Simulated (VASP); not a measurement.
Set up this calculation in VASP 6.6.1, as the native input.

- Task: electric field gradients
- Functional: PBEsol
- Potentials or basis: VASP PAW PBE potentials, release 64 (Li_sv, Pt)
- Cutoff: 520 eV
- k mesh: 12 × 12 × 16
- Occupations: fermi-dirac, width 0.15 eV
- Spin: no spin polarisation
- Dipole correction: no
- Further INCAR settings: ALGO = Normal; EDIFF = 1e-08; NBANDS = 15

The structure of Li2Pt lies in POSCAR:

```
Li2Pt
1.0
    4.1648157586      0.0000000000      0.0000000000
   -2.0824078793      3.6068362490      0.0000000000
    0.0000000000      0.0000000000      2.6357759302
Li Pt
2 1
Direct
    0.3333333333      0.6666666667      0.5000000000
    0.6666666667      0.3333333333      0.5000000000
    0.0000000000      0.0000000000      0.0000000000
```

One way to write it, as run:

INCAR

```
SYSTEM = Li2Pt
  ALGO = Normal
  EDIFF = 1E-8
  ENCUT = 520
  GGA = PS
  ISIF = 2
  ISMEAR = -1
  LASPH = .True.
  LCHARG = .False.
  LEFG = .True.
  LREAL = .False.
  LWAVE = .False.
  NBANDS = 15
  NELM = 100
  PREC = Accurate
  SIGMA = 0.15
```

KPOINTS

```
k-points
0
Gamma
  12 12 16
  0 0 0
```

Potentials or basis: VASP PAW PBE potentials, release 64 (Li_sv, Pt).

Run with:

```bash
$ cat potpaw_PBE.64/Li_sv/POTCAR potpaw_PBE.64/Pt/POTCAR > POTCAR
$ mpirun -np 1 vasp_std > vasp.out
```

It gave:

- Band gap on the k mesh: zero (bands 8 and 9 overlap by 1.85 eV)
- Largest electric field gradient by atom: Li +0.3; Pt -289.0 V/Å²

Caveat: without QUAD_EFG the Cq values of the log hold for a quadrupole moment of 1 mb, not for the nuclei; spin-orbit coupling is left out, which moves the levels of the heavy elements.

Wall time 53 s on 1 thread of AMD EPYC 9R14 (Zen 4) (shared host), peak memory 0.2 GiB.
